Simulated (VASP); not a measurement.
# MnSi (Brownleeite) with PBEsol + U: from relaxation to properties, part 2 of 11

Aim: relax MnSi (Brownleeite) with PBEsol + U, compute its properties on that cell and hold them against experiment. The start is a cell from a database of measured crystal structures.

VASP 6.6.1; PBEsol, DFT+U (Mn d 4 eV), spin-polarised from a ferromagnetic start; plane waves and PAW (Mn_pv, Si).

So far: Set-up; Full relaxation (PBEsol + U).

### 2. Full relaxation (PBEsol + U) (continued)

OUTCAR, selected parts (step 2):

```text
ion  position               nearest neighbor table
   1  0.138  0.138  0.138-   5 2.30   6 2.40   7 2.40   8 2.40   7 2.53   8 2.53   6 2.53   3 2.80
                             4 2.80   4 2.80   3 2.80   2 2.80   2 2.80
   2  0.362  0.862  0.638-   6 2.30   5 2.40   7 2.40   8 2.40   7 2.53   8 2.53   5 2.53   3 2.80
                             3 2.80   4 2.80   4 2.80   1 2.80   1 2.80
   3  0.638  0.362  0.862-   7 2.30   6 2.40   5 2.40   8 2.40   8 2.53   6 2.53   5 2.53   1 2.80
                             2 2.80   2 2.80   1 2.80   4 2.80   4 2.80
   4  0.862  0.638  0.362-   8 2.30   6 2.40   7 2.40   5 2.40   6 2.53   5 2.53   7 2.53   1 2.80
                             1 2.80   2 2.80   2 2.80   3 2.80   3 2.80
   5  0.846  0.846  0.846-   1 2.30   2 2.40   3 2.40   4 2.40   3 2.53   4 2.53   2 2.53   6 2.81
                             7 2.81   8 2.81   6 2.81   8 2.81   7 2.81
   6  0.654  0.154  0.346-   2 2.30   1 2.40   3 2.40   4 2.40   3 2.53   4 2.53   1 2.53   8 2.81
                             5 2.81   5 2.81   7 2.81   7 2.81   8 2.81
   7  0.346  0.654  0.154-   3 2.30   2 2.40   1 2.40   4 2.40   4 2.53   2 2.53   1 2.53   8 2.81
                             5 2.81   8 2.81   6 2.81   6 2.81   5 2.81
   8  0.154  0.346  0.654-   4 2.30   2 2.40   3 2.40   1 2.40   2 2.53   1 2.53   3 2.53   7 2.81
                             5 2.81   7 2.81   5 2.81   6 2.81   6 2.81

  LATTYP: Found a simple cubic cell.
 ALAT       =     4.5564300000

 Subroutine GETGRP returns: Found 12 space group operations
 (whereof  3 operations were pure point group operations)

The static configuration has the point symmetry C_3 .
 The point group associated with its full space group is T   .

 Found     24 irreducible k-points:

   k-points           NKPTS =     24   k-points in BZ     NKDIM =     24   number of bands    NBANDS=     56

   dimension x,y,z NGX =    30 NGY =   30 NGZ =   30
   dimension x,y,z NGXF=    60 NGYF=   60 NGZF=   60

   ENCUT  =  400.0 eV  29.40 Ry    5.42 a.u.   7.43  7.43  7.43*2*pi/ulx,y,z

   NELECT =      68.0000    total number of electrons

 k-points in reciprocal lattice and weights: Automatic mesh
   0.00000000  0.00000000  0.00000000       0.005
   0.16666667  0.00000000  0.00000000       0.028
   0.33333333  0.00000000  0.00000000       0.028
   0.50000000  0.00000000  0.00000000       0.014
   0.16666667  0.16666667  0.00000000       0.056
   0.33333333  0.16666667  0.00000000       0.056
  -0.16666667  0.33333333  0.00000000       0.056
   0.50000000  0.16666667  0.00000000       0.028
  -0.16666667  0.50000000  0.00000000       0.028
[...]
0.50000000  0.50000000  0.33333333       0.028
   0.50000000  0.50000000  0.50000000       0.005

atom =   1  type =  1  l = 2

 onsite density matrix

spin component  1

  0.8830 -0.0103 -0.0028 -0.0103 -0.0001
 -0.0103  0.8830  0.0014 -0.0103 -0.0024
 -0.0028  0.0014  0.8747  0.0013 -0.0000
 -0.0103 -0.0103  0.0013  0.8830  0.0024
 -0.0001 -0.0024 -0.0000  0.0024  0.8747

spin component  2

  0.1226  0.0064 -0.0053  0.0064  0.0108
  0.0064  0.1226 -0.0067  0.0064 -0.0100
 -0.0053 -0.0067  0.1423  0.0120  0.0000
  0.0064  0.0064  0.0120  0.1226 -0.0008
  0.0108 -0.0100  0.0000 -0.0008  0.1423

 occupancies and eigenvectors

  o =  0.1096  v =  0.0000  0.0000  0.0000  0.0000  0.0000  0.4887  0.2424  0.3965 -0.7310 -0.1043      0.0000  0.0000  0.0000  0.0000  0.0000  0.0000  0.0000  0.0000  0.0000  0.0000
  o =  0.1096  v =  0.0000  0.0000  0.0000  0.0000  0.0000 -0.5620  0.7042  0.1043 -0.1422  0.3965      0.0000  0.0000  0.0000  0.0000  0.0000  0.0000  0.0000  0.0000  0.0000  0.0000
  o =  0.1354  v =  0.0000  0.0000  0.0000  0.0000  0.0000  0.5774  0.5774  0.0000  0.5774 -0.0000      0.0000  0.0000  0.0000  0.0000  0.0000  0.0000  0.0000  0.0000  0.0000  0.0000
  o =  0.1490  v =  0.0000  0.0000  0.0000  0.0000  0.0000 -0.2935  0.0072  0.7475  0.2862 -0.5226      0.0000  0.0000  0.0000  0.0000  0.0000  0.0000  0.0000  0.0000  0.0000  0.0000
  o =  0.1490  v =  0.0000  0.0000  0.0000  0.0000  0.0000  0.1611 -0.3347  0.5226  0.1736  0.7475      0.0000  0.0000  0.0000  0.0000  0.0000  0.0000  0.0000  0.0000  0.0000  0.0000
  o =  0.8624  v = -0.5774 -0.5774  0.0000 -0.5774  0.0000  0.0000  0.0000  0.0000  0.0000  0.0000      0.0000  0.0000  0.0000  0.0000  0.0000  0.0000  0.0000  0.0000  0.0000  0.0000
  o =  0.8741  v =  0.1128  0.0178  0.7701 -0.1307  0.6138  0.0000  0.0000  0.0000  0.0000  0.0000      0.0000  0.0000  0.0000  0.0000  0.0000  0.0000  0.0000  0.0000  0.0000  0.0000
  o =  0.8741  v =  0.0857 -0.1406  0.6138  0.0548 -0.7701  0.0000  0.0000  0.0000  0.0000  0.0000      0.0000  0.0000  0.0000  0.0000  0.0000  0.0000  0.0000  0.0000  0.0000  0.0000
  o =  0.8939  v = -0.4538  0.8018  0.1012 -0.3479 -0.1410  0.0000  0.0000  0.0000  0.0000  0.0000      0.0000  0.0000  0.0000  0.0000  0.0000  0.0000  0.0000  0.0000  0.0000  0.0000
  o =  0.8939  v =  0.6638  0.0611 -0.1410 -0.7249 -0.1012  0.0000  0.0000  0.0000  0.0000  0.0000      0.0000  0.0000  0.0000  0.0000  0.0000  0.0000  0.0000  0.0000  0.0000  0.0000

atom =   2  type =  1  l = 2

 onsite density matrix

spin component  1

  0.8830  0.0103 -0.0028  0.0103 -0.0001
  0.0103  0.8830 -0.0014 -0.0103  0.0024
 -0.0028 -0.0014  0.8747 -0.0013 -0.0000
  0.0103 -0.0103 -0.0013  0.8830 -0.0024
 -0.0001  0.0024 -0.0000 -0.0024  0.8747

spin component  2

  0.1226 -0.0064 -0.0053 -0.0064  0.0108
 -0.0064  0.1226  0.0067  0.0064  0.0100
 -0.0053  0.0067  0.1423 -0.0120  0.0000
 -0.0064  0.0064 -0.0120  0.1226  0.0008
  0.0108  0.0100  0.0000  0.0008  0.1423

 occupancies and eigenvectors

  o =  0.1096  v =  0.0000  0.0000  0.0000  0.0000  0.0000 -0.7300 -0.2374 -0.2507 -0.4926  0.3245      0.0000  0.0000  0.0000  0.0000  0.0000  0.0000  0.0000  0.0000  0.0000  0.0000
  o =  0.1096  v =  0.0000  0.0000  0.0000  0.0000  0.0000  0.1473  0.7059 -0.3245 -0.5585 -0.2507      0.0000  0.0000  0.0000  0.0000  0.0000  0.0000  0.0000  0.0000  0.0000  0.0000
  o =  0.1354  v =  0.0000  0.0000  0.0000  0.0000  0.0000  0.5774 -0.5774 -0.0000 -0.5774  0.0000      0.0000  0.0000  0.0000  0.0000  0.0000  0.0000  0.0000  0.0000  0.0000  0.0000
  o =  0.1490  v =  0.0000  0.0000  0.0000  0.0000  0.0000 -0.2367  0.0866  0.8638 -0.3234 -0.2928      0.0000  0.0000  0.0000  0.0000  0.0000  0.0000  0.0000  0.0000  0.0000  0.0000
  o =  0.1490  v =  0.0000  0.0000  0.0000  0.0000  0.0000  0.2367  0.3234  0.2928 -0.0866  0.8638      0.0000  0.0000  0.0000  0.0000  0.0000  0.0000  0.0000  0.0000  0.0000  0.0000
[...]
0.0103  0.0103  0.0013  0.8830  0.0024
  0.0001  0.0024 -0.0000  0.0024  0.8747

spin component  2

  0.1226  0.0064  0.0053 -0.0064 -0.0108
  0.0064  0.1226  0.0067 -0.0064  0.0100
  0.0053  0.0067  0.1423  0.0120  0.0000
 -0.0064 -0.0064  0.0120  0.1226 -0.0008
 -0.0108  0.0100  0.0000 -0.0008  0.1423

 occupancies and eigenvectors

  o =  0.1096  v =  0.0000  0.0000  0.0000  0.0000  0.0000  0.6756 -0.6092 -0.0100  0.0664  0.4099      0.0000  0.0000  0.0000  0.0000  0.0000  0.0000  0.0000  0.0000  0.0000  0.0000
  o =  0.1096  v =  0.0000  0.0000  0.0000  0.0000  0.0000  0.3134  0.4284 -0.4099  0.7417 -0.0100      0.0000  0.0000  0.0000  0.0000  0.0000  0.0000  0.0000  0.0000  0.0000  0.0000
  o =  0.1354  v =  0.0000  0.0000  0.0000  0.0000  0.0000 -0.5774 -0.5774 -0.0000  0.5774  0.0000      0.0000  0.0000  0.0000  0.0000  0.0000  0.0000  0.0000  0.0000  0.0000  0.0000
  o =  0.1490  v =  0.0000  0.0000  0.0000  0.0000  0.0000 -0.1730 -0.1617 -0.9088 -0.3347  0.0768      0.0000  0.0000  0.0000  0.0000  0.0000  0.0000  0.0000  0.0000  0.0000  0.0000
  o =  0.1490  v =  0.0000  0.0000  0.0000  0.0000  0.0000  0.2866 -0.2931 -0.0768 -0.0065 -0.9088      0.0000  0.0000  0.0000  0.0000  0.0000  0.0000  0.0000  0.0000  0.0000  0.0000
  o =  0.8624  v = -0.5774 -0.5774  0.0000  0.5774  0.0000  0.0000  0.0000  0.0000  0.0000  0.0000      0.0000  0.0000  0.0000  0.0000  0.0000  0.0000  0.0000  0.0000  0.0000  0.0000
  o =  0.8741  v = -0.0132 -0.1156  0.0689 -0.1288  0.9824  0.0000  0.0000  0.0000  0.0000  0.0000      0.0000  0.0000  0.0000  0.0000  0.0000  0.0000  0.0000  0.0000  0.0000  0.0000
  o =  0.8741  v =  0.1411 -0.0820 -0.9824  0.0591  0.0689  0.0000  0.0000  0.0000  0.0000  0.0000      0.0000  0.0000  0.0000  0.0000  0.0000  0.0000  0.0000  0.0000  0.0000  0.0000
  o =  0.8939  v = -0.6089 -0.1504 -0.1288 -0.7593 -0.1164  0.0000  0.0000  0.0000  0.0000  0.0000      0.0000  0.0000  0.0000  0.0000  0.0000  0.0000  0.0000  0.0000  0.0000  0.0000
  o =  0.8939  v = -0.5252  0.7899 -0.1164  0.2647  0.1288  0.0000  0.0000  0.0000  0.0000  0.0000      0.0000  0.0000  0.0000  0.0000  0.0000  0.0000  0.0000  0.0000  0.0000  0.0000

 average (electrostatic) potential at core
       1 -65.5178       2 -65.5178       3 -65.5178       4 -65.5178       5 -80.2315
       6 -80.2315       7 -80.2315       8 -80.2315

 E-fermi :   9.1337

 spin component 1
 k-point     1 :       0.0000    0.0000    0.0000
  band No.  band energies     occupation
    ...
     35       6.0439      1.00000
     36       6.0439      1.00000
     37       6.6423      1.00000
     38       6.6423      1.00000
     39       6.6423      1.00000
     40       9.5155      0.00000
     41       9.5155      0.00000
     42       9.5155      0.00000
     43      10.3255      0.00000
     44      10.3255      0.00000
    ...

 k-point     2 :       0.1667    0.0000    0.0000
  band No.  band energies     occupation
    ...
     37       6.5908      1.00000
     38       6.6273      1.00000
     39       7.6521      1.00000
     40       8.6483      1.00000
     41       8.9747      1.00000
     42       9.4744      0.00000
     43       9.5922      0.00000
     44      10.6849      0.00000
     45      11.1661      0.00000
     46      11.2558      0.00000
    ...

 k-point     3 :       0.3333    0.0000    0.0000
  band No.  band energies     occupation
    ...
     38       6.6132      1.00000
     39       8.0535      1.00000
     40       8.3973      1.00000
     41       8.4798      1.00000
     42       8.5302      1.00000
     43       9.8844      0.00000
     44      11.1512      0.00000
     45      11.6139      0.00000
     46      11.6172      0.00000
     47      12.3411      0.00000
    ...

 k-point     4 :       0.5000    0.0000    0.0000
  band No.  band energies     occupation
    ...
     38       6.4945      1.00000
     39       8.0172      1.00000
     40       8.0172      1.00000
     41       8.2294      1.00000
     42       8.2294      1.00000
     43      11.2960      0.00000
     44      11.2960      0.00000
     45      11.7575      0.00000
     46      11.7575      0.00000
     47      12.2426      0.00000
    ...

 k-point     5 :       0.1667    0.1667    0.0000
  band No.  band energies     occupation
    ...
     37       6.5766      1.00000
     38       7.1563      1.00000
     39       7.5848      1.00000
     40       8.4779      1.00000
     41       8.7092      1.00000
     42       9.5136      0.00000
     43       9.7221      0.00000
     44      10.0714      0.00000
     45      11.2716      0.00000
     46      11.5235      0.00000
    ...

 k-point     6 :       0.3333    0.1667    0.0000
  band No.  band energies     occupation
    ...
     37       6.4761      1.00000
     38       6.5464      1.00000
     39       8.0408      1.00000
     40       8.2026      1.00000
     41       8.7641      1.00000
     42       9.5080      0.00000
     43       9.5757      0.00000
     44      10.6191      0.00000
     45      11.0224      0.00000
     46      11.3807      0.00000
    ...

  Total       -0.0723048     -0.0723048     -0.0723048      0.0000000      0.0000000      0.0000000
  in kB       -1.0117889     -1.0117889     -1.0117889      0.0000000      0.0000000      0.0000000
  external PRESSURE =      -1.0117889 kB  Pullay stress =       0.0000000 kB

  energy-cutoff  :      400.00
  volume of cell :      114.50
      direct lattice vectors                 reciprocal lattice vectors
     4.855821081 -0.000000000 -0.000000000     0.205938395 -0.000000000  0.000000000
     0.000000000  4.855821081 -0.000000000     0.000000000  0.205938395  0.000000000
    -0.000000000 -0.000000000  4.855821081     0.000000000  0.000000000  0.205938395

 POSITION                                       TOTAL-FORCE (eV/Angst)
 -----------------------------------------------------------------------------------
      0.70330      0.70330      0.70330        -0.001796     -0.001796     -0.001796
      1.72461      4.15252      3.13121         0.001796      0.001796     -0.001796
      3.13121      1.72461      4.15252        -0.001796      0.001796      0.001796
      4.15252      3.13121      1.72461         0.001796     -0.001796      0.001796
      4.10374      4.10374      4.10374        -0.002892     -0.002892     -0.002892
      3.17999      0.75208      1.67583         0.002892      0.002892     -0.002892
      1.67583      3.17999      0.75208        -0.002892      0.002892      0.002892
      0.75208      1.67583      3.17999         0.002892     -0.002892      0.002892
 -----------------------------------------------------------------------------------
    total drift:                                0.000001     -0.000002      0.000000

  FREE ENERGIE OF THE ION-ELECTRON SYSTEM (eV)
  ---------------------------------------------------
  free  energy   TOTEN  =       -51.0924015346 eV

  energy  without entropy=      -51.0873093582  energy(sigma->0) =      -51.08985545

 reached required accuracy - stopping structural energy minimisation

 total charge
# of ion       s       p       d       tot
------------------------------------------
    1        0.298   6.288   5.026  11.612
    2        0.298   6.288   5.026  11.612
    3        0.298   6.288   5.026  11.612
    4        0.298   6.288   5.026  11.612
    5        0.793   0.818   0.000   1.611
    6        0.793   0.818   0.000   1.611
    7        0.793   0.818   0.000   1.611
    8        0.793   0.818   0.000   1.611
--------------------------------------------------
tot          4.361  28.426  20.103  52.889

 magnetization (x)
# of ion       s       p       d       tot
------------------------------------------
    1        0.007   0.003   3.739   3.748
    2        0.007   0.003   3.739   3.748
    3        0.007   0.003   3.739   3.748
    4        0.007   0.003   3.739   3.748
    5       -0.021  -0.149   0.000  -0.170
    6       -0.021  -0.149   0.000  -0.170
    7       -0.021  -0.149   0.000  -0.170
    8       -0.021  -0.149   0.000  -0.170
--------------------------------------------------
tot         -0.056  -0.584  14.955  14.315

[... 6 further parts left out ...]
```

CONTCAR:

```
MnSi
   1.00000000000000
     4.8558210812472229   -0.0000000000000000   -0.0000000000000000
     0.0000000000000000    4.8558210812472229   -0.0000000000000000
    -0.0000000000000000   -0.0000000000000000    4.8558210812472229
  Mn              Si
     4     4
Direct
     0.1448369598451928    0.1448369598451928    0.1448369598451928
     0.3551630401548070    0.8551630401548072    0.6448369598451928
     0.6448369598451928    0.3551630401548070    0.8551630401548072
     0.8551630401548072    0.6448369598451928    0.3551630401548070
     0.8451170265768614    0.8451170265768614    0.8451170265768614
     0.6548829734231386    0.1548829734231386    0.3451170265768613
     0.3451170265768613    0.6548829734231386    0.1548829734231386
     0.1548829734231386    0.3451170265768613    0.6548829734231386
```

The magnetic state follows from one typed start and may not be the lowest. A U on the itinerant d states of such a compound is hard to justify; it moves the bands at the Fermi level and favours large moments. The PAW data sets were made with PBE, which is usual practice but a small mismatch for other functionals. After so large a change of volume the plane waves of the start cell no longer fit, so the final stress carries a basis-set error. The run keeps the 12 symmetry operations of its start, so it cannot find a distortion of lower symmetry.

Step by step:

| step | energy less that of the first step (eV) | largest force (eV/Å) | pressure (GPa) | volume (Å³) |
| --- | --- | --- | --- | --- |
| 1 | 0.0000 | 0.5374 | 12.92 | 94.60 |
| 2 | -0.5419 | 0.1689 | 1.63 | 108.26 |
| 3 | -0.5723 | 0.1610 | 1.68 | 110.88 |
| 4 | -0.5911 | 0.0960 | -1.34 | 116.25 |
| 5 | -0.5968 | 0.1378 | 0.36 | 114.01 |
| 6 | -0.5979 | 0.1235 | -0.15 | 114.64 |
| 7 | -0.6007 | 0.0766 | -0.03 | 114.48 |
| 8 | -0.6021 | 0.0291 | 0.08 | 114.32 |
| 9 | -0.6008 | 0.0673 | 0.27 | 114.01 |
| 10 | -0.6023 | 0.0078 | 0.13 | 114.25 |
| 11 | -0.6023 | 0.0050 | -0.10 | 114.50 |

| conventional cell, symmetrised | before | after | change |
| --- | --- | --- | --- |
| a (Å) | 4.556 | 4.856 | +6.6 % |
| b (Å) | 4.556 | 4.856 | +6.6 % |
| c (Å) | 4.556 | 4.856 | +6.6 % |
| volume (Å³/atom) | 11.82 | 14.31 | +21.0 % |

The atoms that moved most (Å, as changes of fractional coordinates times the final cell):

| atom | dx | dy | dz | length |
| --- | --- | --- | --- | --- |
| Mn2 | -0.033 | -0.033 | 0.033 | 0.057 |
| Mn3 | 0.033 | -0.033 | -0.033 | 0.057 |
| Mn4 | -0.033 | 0.033 | -0.033 | 0.057 |
| Mn1 | 0.033 | 0.033 | 0.033 | 0.057 |
| Si6 | 0.005 | 0.005 | -0.005 | 0.009 |
| Si7 | -0.005 | 0.005 | 0.005 | 0.009 |
| Si8 | 0.005 | -0.005 | 0.005 | 0.009 |
| Si5 | -0.005 | -0.005 | -0.005 | 0.009 |

The relaxed structure:

```cif
data_structure
_symmetry_space_group_name_H-M 'P 1'
_symmetry_Int_Tables_number 1
_cell_length_a 4.8558
_cell_length_b 4.8558
_cell_length_c 4.8558
_cell_angle_alpha 90.000
_cell_angle_beta 90.000
_cell_angle_gamma 90.000
_cell_volume 114.50
loop_
_atom_site_label
_atom_site_type_symbol
_atom_site_fract_x
_atom_site_fract_y
_atom_site_fract_z
_atom_site_occupancy
Mn1 Mn 0.14484 0.14484 0.14484 1
Mn2 Mn 0.35516 0.85516 0.64484 1
Mn3 Mn 0.64484 0.35516 0.85516 1
Mn4 Mn 0.85516 0.64484 0.35516 1
Si5 Si 0.84512 0.84512 0.84512 1
Si6 Si 0.65488 0.15488 0.34512 1
Si7 Si 0.34512 0.65488 0.15488 1
Si8 Si 0.15488 0.34512 0.65488 1
```

Numbers from this step:

```
electrons                                         : 68
bands                                             : 56
irreducible k-points                              : 24
symmetry operations                               : 12
free energy (TOTEN)                               : -51.0924 eV
energy at zero smearing                           : -51.0899 eV
Fermi energy                                      : 9.134 eV
pressure                                          : -0.1012 GPa
moment of the cell, from the last line of the log : 13.68 μB
metallic                                          : yes
SCF cycles over all ionic steps                   : 109
```

Spin moment in the PAW sphere by atom:

| atom | spin moment in the PAW sphere (μB) |
| --- | --- |
| Mn1 | 3.75 |
| Mn2 | 3.75 |
| Mn3 | 3.75 |
| Mn4 | 3.75 |
| Si5 | -0.17 |
| Si6 | -0.17 |
| Si7 | -0.17 |
| Si8 | -0.17 |

It ends with a largest force of 0.005 eV/Å and a pressure of -0.10 GPa. The volume lies +21.0 % from that of the database's start. That is far more than a functional's usual error.

Measured cost of this study's runs, whether or not they are used above (VASP, PBEsol+U, spin-polarised, MnSi, 8 atoms, cutoff 400 eV), all on 4 MPI ranks of AMD EPYC 7R13 (Zen 3), shared host:

| run | k-mesh | runs | wall time |
| --- | --- | --- | --- |
| cell relaxation | 6×6×6 | 2 | 2.3 to 9.4 min each |
| SCF | 6×6×6 | 8 | 80 s to 1.7 min each |
| SCF and bands | 6×6×6 | 1 | 4 min |
| SCF and DOS | 8×8×8 | 1 | 3.5 min |
| finite displacements | 6×6×6 | 1 | 18 min |
| SCF and optical response | 8×8×8 | 1 | 5.1 min |

[end of part 2 of 11]

[Lines on the potential files, build, host, timing and source positions are cut from VASP's logs without a mark.]

[Logs are printed without paths, hosts, clocks, repeated set-up lines and the standing remarks that a program may print on its own settings, such as how far it seeks lower states.]

[Hosts, paths, dates, database ids (printed as entryN), source tags and the programs' standing remarks are cut or masked in the printed files.]

[A measured line is paired with the nearest computed mode of its activity, which favours agreement.]

[In band tables of VASP the shares of atoms and orbitals are scaled to a sum of 1 inside the atoms' spheres.]
